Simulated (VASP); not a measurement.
# BaGaSi (P-6m2) in VASP: notebook

Runs on BaGaSi. Level: PBEsol. Tasks: single point, relaxation of volume and atoms at fixed shape.

All numbers are computed with VASP 6.6.1; they aren't measurements. Logs are shortened: lines on timing, memory, paths and dates and some standing lists are left out, and cuts for length are marked.

**1. The cell of the first run**

It takes space group P-6m2 (No. 187, hexagonal). Conventional cell: a = 4.189 Å, b = 4.189 Å, c = 5.122 Å, α = 90.00°, β = 90.00°, γ = 120.00°. Within 4.6 Å of Ba (site symmetry -6m2) lie 6 Ga at 3.52 Å and 6 Si at 3.52 Å and 6 Ba at 4.19 Å. Ga (site symmetry -6m2) has 3 Si at 2.42 Å within 3.2 Å. Within 3.2 Å of Si (site symmetry -6m2) lie 3 Ga at 2.42 Å.

**2. Single point, PBEsol**

INCAR

```
PREC = Accurate
ENCUT = 520
EDIFF = 1E-7
ISMEAR = 1
SIGMA = 0.01
LREAL = False
LASPH = True
NELM = 80
ALGO = Normal
ISIF = 2
LWAVE = False
LCHARG = False
GGA = PS
NBANDS = 20
```

KPOINTS

```
Automatic mesh
0
Gamma
  4 4 3
```

POSCAR

```
BaGaSi
1.0
    4.1887902910      0.0000000000      0.0000000000
   -2.0943951455      3.6275988032      0.0000000000
    0.0000000000      0.0000000000      5.1222094171
Ba Ga Si
1 1 1
Direct
    0.0000000000      0.0000000000      0.0000000000
    0.3333333333      0.6666666667      0.5000000000
    0.6666666667      0.3333333333      0.5000000000
```

Potentials or basis: VASP PAW PBE potentials, release 64 (Ba_sv, Ga_d, Si).

Run with:

```bash
cat potpaw_PBE.64/Ba_sv/POTCAR potpaw_PBE.64/Ga_d/POTCAR potpaw_PBE.64/Si/POTCAR > POTCAR
mpirun -np 1 vasp_std > vasp.out
```

OUTCAR:

```text
PREC = Accurate
   ENCUT = 520
   EDIFF = 1E-7
   ISMEAR = 1
   LREAL = False
   LASPH = True
   NELM = 80
   ISIF = 2
   GGA = PS

 ion  position               nearest neighbor table
   1  0.000  0.000  0.000-   2 3.52   3 3.52   2 3.52   3 3.52   3 3.52   3 3.52   2 3.52   2 3.52
                             3 3.52   3 3.52   2 3.52   2 3.52
   2  0.333  0.667  0.500-   3 2.42   3 2.42   3 2.42   1 3.52   1 3.52   1 3.52   1 3.52   1 3.52
                             1 3.52
   3  0.667  0.333  0.500-   2 2.42   2 2.42   2 2.42   1 3.52   1 3.52   1 3.52   1 3.52   1 3.52
                             1 3.52

  LATTYP: Found a hexagonal cell.
 ALAT       =     4.1887902910
 C/A-ratio  =     1.2228373973

  Lattice vectors:

 A1 = (   4.1887902910,   0.0000000000,   0.0000000000)
 A2 = (  -2.0943951455,   3.6275988032,   0.0000000000)
 A3 = (   0.0000000000,   0.0000000000,   5.1222094171)

Analysis of symmetry for initial positions (statically):
=====================================================================
 Subroutine PRICEL returns:
 Original cell was already a primitive cell.

 Routine SETGRP: Setting up the symmetry group for a
 hexagonal supercell.

 Subroutine GETGRP returns: Found 12 space group operations
 (whereof 12 operations were pure point group operations)
 out of a pool of 24 trial point group operations.

The static configuration has the point symmetry D_3h.

Analysis of symmetry for dynamics (positions and initial velocities):
=====================================================================
 Subroutine PRICEL returns:
 Original cell was already a primitive cell.

 Routine SETGRP: Setting up the symmetry group for a
 hexagonal supercell.

 Subroutine GETGRP returns: Found 12 space group operations
 (whereof 12 operations were pure point group operations)
 out of a pool of 24 trial point group operations.

The dynamic configuration has the point symmetry D_3h.

 Subroutine INISYM returns: Found 12 space group operations
 (whereof 12 operations are pure point group operations),
 and found     1 'primitive' translations

----------------------------------------------------------------------------------------

                                     Primitive cell

  volume of cell :      77.8333

  direct lattice vectors                    reciprocal lattice vectors
     4.188790291  0.000000000  0.000000000     0.238732410  0.137832221  0.000000000
    -2.094395146  3.627598803  0.000000000     0.000000000  0.275664442  0.000000000
     0.000000000  0.000000000  5.122209417     0.000000000  0.000000000  0.195228254

  length of vectors
     4.188790291  4.188790291  5.122209417     0.275664442  0.275664442  0.195228254

  position of ions in fractional coordinates (direct lattice)
     0.000000000  0.000000000  0.000000000
     0.333333333  0.666666667  0.500000000
     0.666666667  0.333333333  0.500000000

  ion indices of the primitive-cell ions
   primitive index   ion index
                 1           1
                 2           2
                 3           3

----------------------------------------------------------------------------------------

 KPOINTS: Automatic mesh

Automatic generation of k-mesh.
 Grid dimensions read from file:
 generate k-points for:    4    4    3

 Generating k-lattice:

  Cartesian coordinates                     Fractional coordinates (reciprocal lattice)
     0.059683102  0.034458055  0.000000000     0.250000000  0.000000000  0.000000000
     0.000000000  0.068916111  0.000000000     0.000000000  0.250000000  0.000000000
     0.000000000  0.000000000  0.065076085     0.000000000  0.000000000  0.333333333

  Length of vectors
     0.068916111  0.068916111  0.065076085

  Shift w.r.t. Gamma in fractional coordinates (k-lattice)
     0.000000000  0.000000000  0.000000000

 Subroutine IBZKPT returns following result:
 ===========================================

 Found      8 irreducible k-points:

 Following reciprocal coordinates:
            Coordinates               Weight
  0.000000  0.000000  0.000000      1.000000
  0.250000  0.000000  0.000000      6.000000
  0.500000  0.000000  0.000000      3.000000
  0.250000  0.250000  0.000000      6.000000
  0.000000  0.000000  0.333333      2.000000
  0.250000  0.000000  0.333333     12.000000
  0.500000  0.000000  0.333333      6.000000
  0.250000  0.250000  0.333333     12.000000
   k-points           NKPTS =      8   k-points in BZ     NKDIM =      8   number of bands    NBANDS=     20
   number of dos      NEDOS =    301   number of ions     NIONS =      3
   total plane-waves  NPLWV =  40960
   dimension x,y,z NGX =    32 NGY =   32 NGZ =   40
   dimension x,y,z NGXF=    64 NGYF=   64 NGZF=   80
   ions per type =               1   1   1
   NGX,Y,Z   is equivalent  to a cutoff of  12.70, 12.70, 12.98 a.u.
   NGXF,Y,Z  is equivalent  to a cutoff of  25.40, 25.40, 25.96 a.u.
 SYSTEM =  unknown system
   PREC   = accura    normal or accurate (medium, high low for compatibility)
   ISTART =      0    job   : 0-new  1-cont  2-samecut
   ICHARG =      2    charge: 1-file 2-atom 10-const
   ISPIN  =      1    spin polarized calculation?
   LNONCOLLINEAR =      F non collinear calculations
   LSORBIT =      F    spin-orbit coupling
   LASPH  =      T    aspherical Exc in radial PAW
   ENCUT  =  520.0 eV  38.22 Ry    6.18 a.u.   7.79  7.79  9.52*2*pi/ulx,y,z
   NELM   =     80;   NELMIN=  2; NELMDL= -5     # of ELM steps
   EDIFF  = 0.1E-06   stopping-criterion for ELM
   LREAL  =      F    real-space projection
   EDIFFG = 0.1E-05   stopping-criterion for IOM
   NSW    =      0    number of steps for IOM
   IBRION =     -1    ionic relax: 0-MD 1-quasi-New 2-CG
   NFREE  =      0    steps in history (QN), initial steepest desc. (CG)
   ISIF   =      2    stress and relaxation
   ISYM   =      2    0-nonsym 1-usesym 2-fastsym
   POTIM  = 0.5000    time-step for ionic-motion
   TEBEG  =    0.0;   TEEND  =   0.0 temperature during run
   PSTRESS=    0.0 pullay stress
   NELECT =      27.0000    total number of electrons
   NUPDOWN=      -1.0000    fix difference up-down
   EMIN   =  10.00;   EMAX   =-10.00  energy-range for DOS
   EFERMI =   0.00;   METHOD = LEGACY
   ISMEAR =     1;   SIGMA  =   0.01  broadening in eV -4-tet -1-fermi 0-gaus
   EFERMI_NEDOS =   21; number of points for ismear=-14 and -15
   IALGO  =     38    algorithm
   IMIX   =      4    mixing-type and parameters
     AMIX     =   0.40;   BMIX     =  1.00
     AMIX_MAG =   1.60;   BMIX_MAG =  1.00
  volume/ion in A,a.u.               =      25.94       175.08
  Fermi-wavevector in a.u.,A,eV,Ry     =   1.150291  2.173735 18.002809  1.323169
  Thomas-Fermi vector in A             =   2.286956
   LORBIT       =      0    0 simple, 1 ext, 2 COOP (PROOUT), +10 PAW based schemes
   GGA     = PS    functional components
   LHFCALC =     F    Hartree Fock is set to
   AEXX    =    0.0000 exact exchange contribution
   IVDW    =     0    specifies the selected vdW correction
   LEPSILON=     F    determine dielectric tensor
   LRPA    =     F    only Hartree local field effects (RPA)
 non-spin polarized calculation
 Methfessel and Paxton  Order N= 1 SIGMA  =   0.01
  energy-cutoff  :      520.00
  volume of cell :       77.83
 maximum number of plane-waves:      2125
 NGX is ok and might be reduce to    32
   NGX = 15   NGY = 15   NGZ = 19

 number of electron      26.9999999 magnetization

 Free energy of the ion-electron system (eV)
  ---------------------------------------------------
  ext. energy  EPLUGINS =         0.00000000
  ---------------------------------------------------
  free energy    TOTEN  =       -12.61286222 eV

  energy without entropy =      -12.61255109  energy(sigma->0) =      -12.61275851

 E-fermi :   4.4625     XC(G=0):  -9.7639

 val. band max:        4.1563411506   @ k =   0.2500   0.2500   0.3333
 cond. band min:       4.4645508719   @ k =   0.2500   0.0000   0.0000
 fundamental gap:      0.3082097213
 Fermi energy:         4.4625368571

 k-point     1 :       0.0000    0.0000    0.0000
  band No.  band energies     occupation
      1     -23.3399      2.00000
      2     -10.4383      2.00000
      3     -10.4361      2.00000
      4     -10.4361      2.00000
      5     -10.3698      2.00000
      6     -10.3698      2.00000
[... 12 lines left out ...]
     19       8.2374      0.00000
     20       8.5711      0.00000

 k-point     2 :       0.2500    0.0000    0.0000
  band No.  band energies     occupation
      1     -23.3062      2.00000
      2     -10.4491      2.00000
      3     -10.4201      2.00000
      4     -10.4177      2.00000
      5     -10.3864      2.00000
      6     -10.3713      2.00000
[... 12 lines left out ...]
     19       8.2341      0.00000
     20       8.8995      0.00000

 k-point     3 :       0.5000    0.0000    0.0000
  band No.  band energies     occupation
      1     -23.2721      2.00000
      2     -10.4564      2.00000
      3     -10.4047      2.00000
      4     -10.4038      2.00000
      5     -10.4013      2.00000
      6     -10.3729      2.00000
[... 12 lines left out ...]
     19      10.1930      0.00000
     20      10.5750      0.00000

 k-point     4 :       0.2500    0.2500    0.0000
  band No.  band energies     occupation
      1     -23.2721      2.00000
      2     -10.4458      2.00000
      3     -10.4152      2.00000
      4     -10.4032      2.00000
      5     -10.3970      2.00000
      6     -10.3771      2.00000
[... 12 lines left out ...]
     19       9.7424      0.00000
     20      10.6061      0.00000

 k-point     5 :       0.0000    0.0000    0.3333
  band No.  band energies     occupation
      1     -23.3363      2.00000
      2     -10.4386      2.00000
      3     -10.4339      2.00000
      4     -10.4339      2.00000
      5     -10.3729      2.00000
      6     -10.3729      2.00000
[... 12 lines left out ...]
     19       7.0774      0.00000
     20       8.8006      0.00000

 k-point     6 :       0.2500    0.0000    0.3333
  band No.  band energies     occupation
      1     -23.3032      2.00000
      2     -10.4488      2.00000
      3     -10.4189      2.00000
      4     -10.4151      2.00000
      5     -10.3812      2.00000
      6     -10.3765      2.00000
[... 12 lines left out ...]
     19       8.7740      0.00000
     20       9.4302      0.00000

 k-point     7 :       0.5000    0.0000    0.3333
  band No.  band energies     occupation
      1     -23.2696      2.00000
      2     -10.4590      2.00000
      3     -10.4036      2.00000
      4     -10.4007      2.00000
      5     -10.3882      2.00000
      6     -10.3804      2.00000
[... 12 lines left out ...]
     19      10.4437      0.00000
     20      10.6049      0.00000

 k-point     8 :       0.2500    0.2500    0.3333
  band No.  band energies     occupation
      1     -23.2696      2.00000
      2     -10.4455      2.00000
      3     -10.4172      2.00000
      4     -10.4003      2.00000
      5     -10.3904      2.00000
      6     -10.3799      2.00000
[... 12 lines left out ...]
     19       9.6342      0.00000
     20      10.1014      0.00000

------------------------ aborting loop because EDIFF is reached ----------------------------------------

  FORCE on cell =-STRESS in cart. coord.  units (eV):
  Direction    XX          YY          ZZ          XY          YZ          ZX
  --------------------------------------------------------------------------------------
  -------------------------------------------------------------------------------------
  Total        0.5603540      0.5603540     -0.5825170      0.0000000      0.0000000      0.0000000
  in kB       11.5347418     11.5347418    -11.9909617      0.0000000      0.0000000      0.0000000
  external PRESSURE =       3.6928406 kB  Pullay stress =       0.0000000 kB

 VOLUME and BASIS-vectors are now :
 -----------------------------------------------------------------------------
  energy-cutoff  :      520.00
  volume of cell :       77.83
      direct lattice vectors                 reciprocal lattice vectors
     4.188790291  0.000000000  0.000000000     0.238732410  0.137832221  0.000000000
    -2.094395146  3.627598803  0.000000000     0.000000000  0.275664442  0.000000000
     0.000000000  0.000000000  5.122209417     0.000000000  0.000000000  0.195228254

 POSITION                                       TOTAL-FORCE (eV/Angst)
 -----------------------------------------------------------------------------------
      0.00000      0.00000      0.00000         0.000000      0.000000      0.000000
     -0.00000      2.41840      2.56110        -0.000000      0.000000      0.000000
      2.09440      1.20920      2.56110        -0.000000     -0.000000      0.000000
 -----------------------------------------------------------------------------------
    total drift:                                0.000004     -0.000002     -0.000000

  FREE ENERGIE OF THE ION-ELECTRON SYSTEM (eV)
  ---------------------------------------------------
  free  energy   TOTEN  =       -12.6128622187 eV

  energy  without entropy=      -12.6125510862  energy(sigma->0) =      -12.61275851
```

Wall time 9.5 s (1 thread of AMD EPYC 9R14 (Zen 4), shared host); peak memory 0.17 GiB.

What came out:

| Quantity | Value |
| --- | --- |
| Free energy | -12.6129 eV |
| Pressure | 0.4 GPa |
| Band gap on the k mesh | zero (an odd number of electrons rules out a gap without spin polarisation) |

Caveat: the k points lie up to 0.43 Å⁻¹ apart, too coarse for converged energies and pressures of a metal; the PAW data sets were made with another functional, which shifts forces and pressure a little; spin-orbit coupling is left out, which moves the levels of the heavy elements.

(Part 1 of 2 ends here.)

The gap in the log of VASP goes by the Fermi energy; the results here count the filled bands.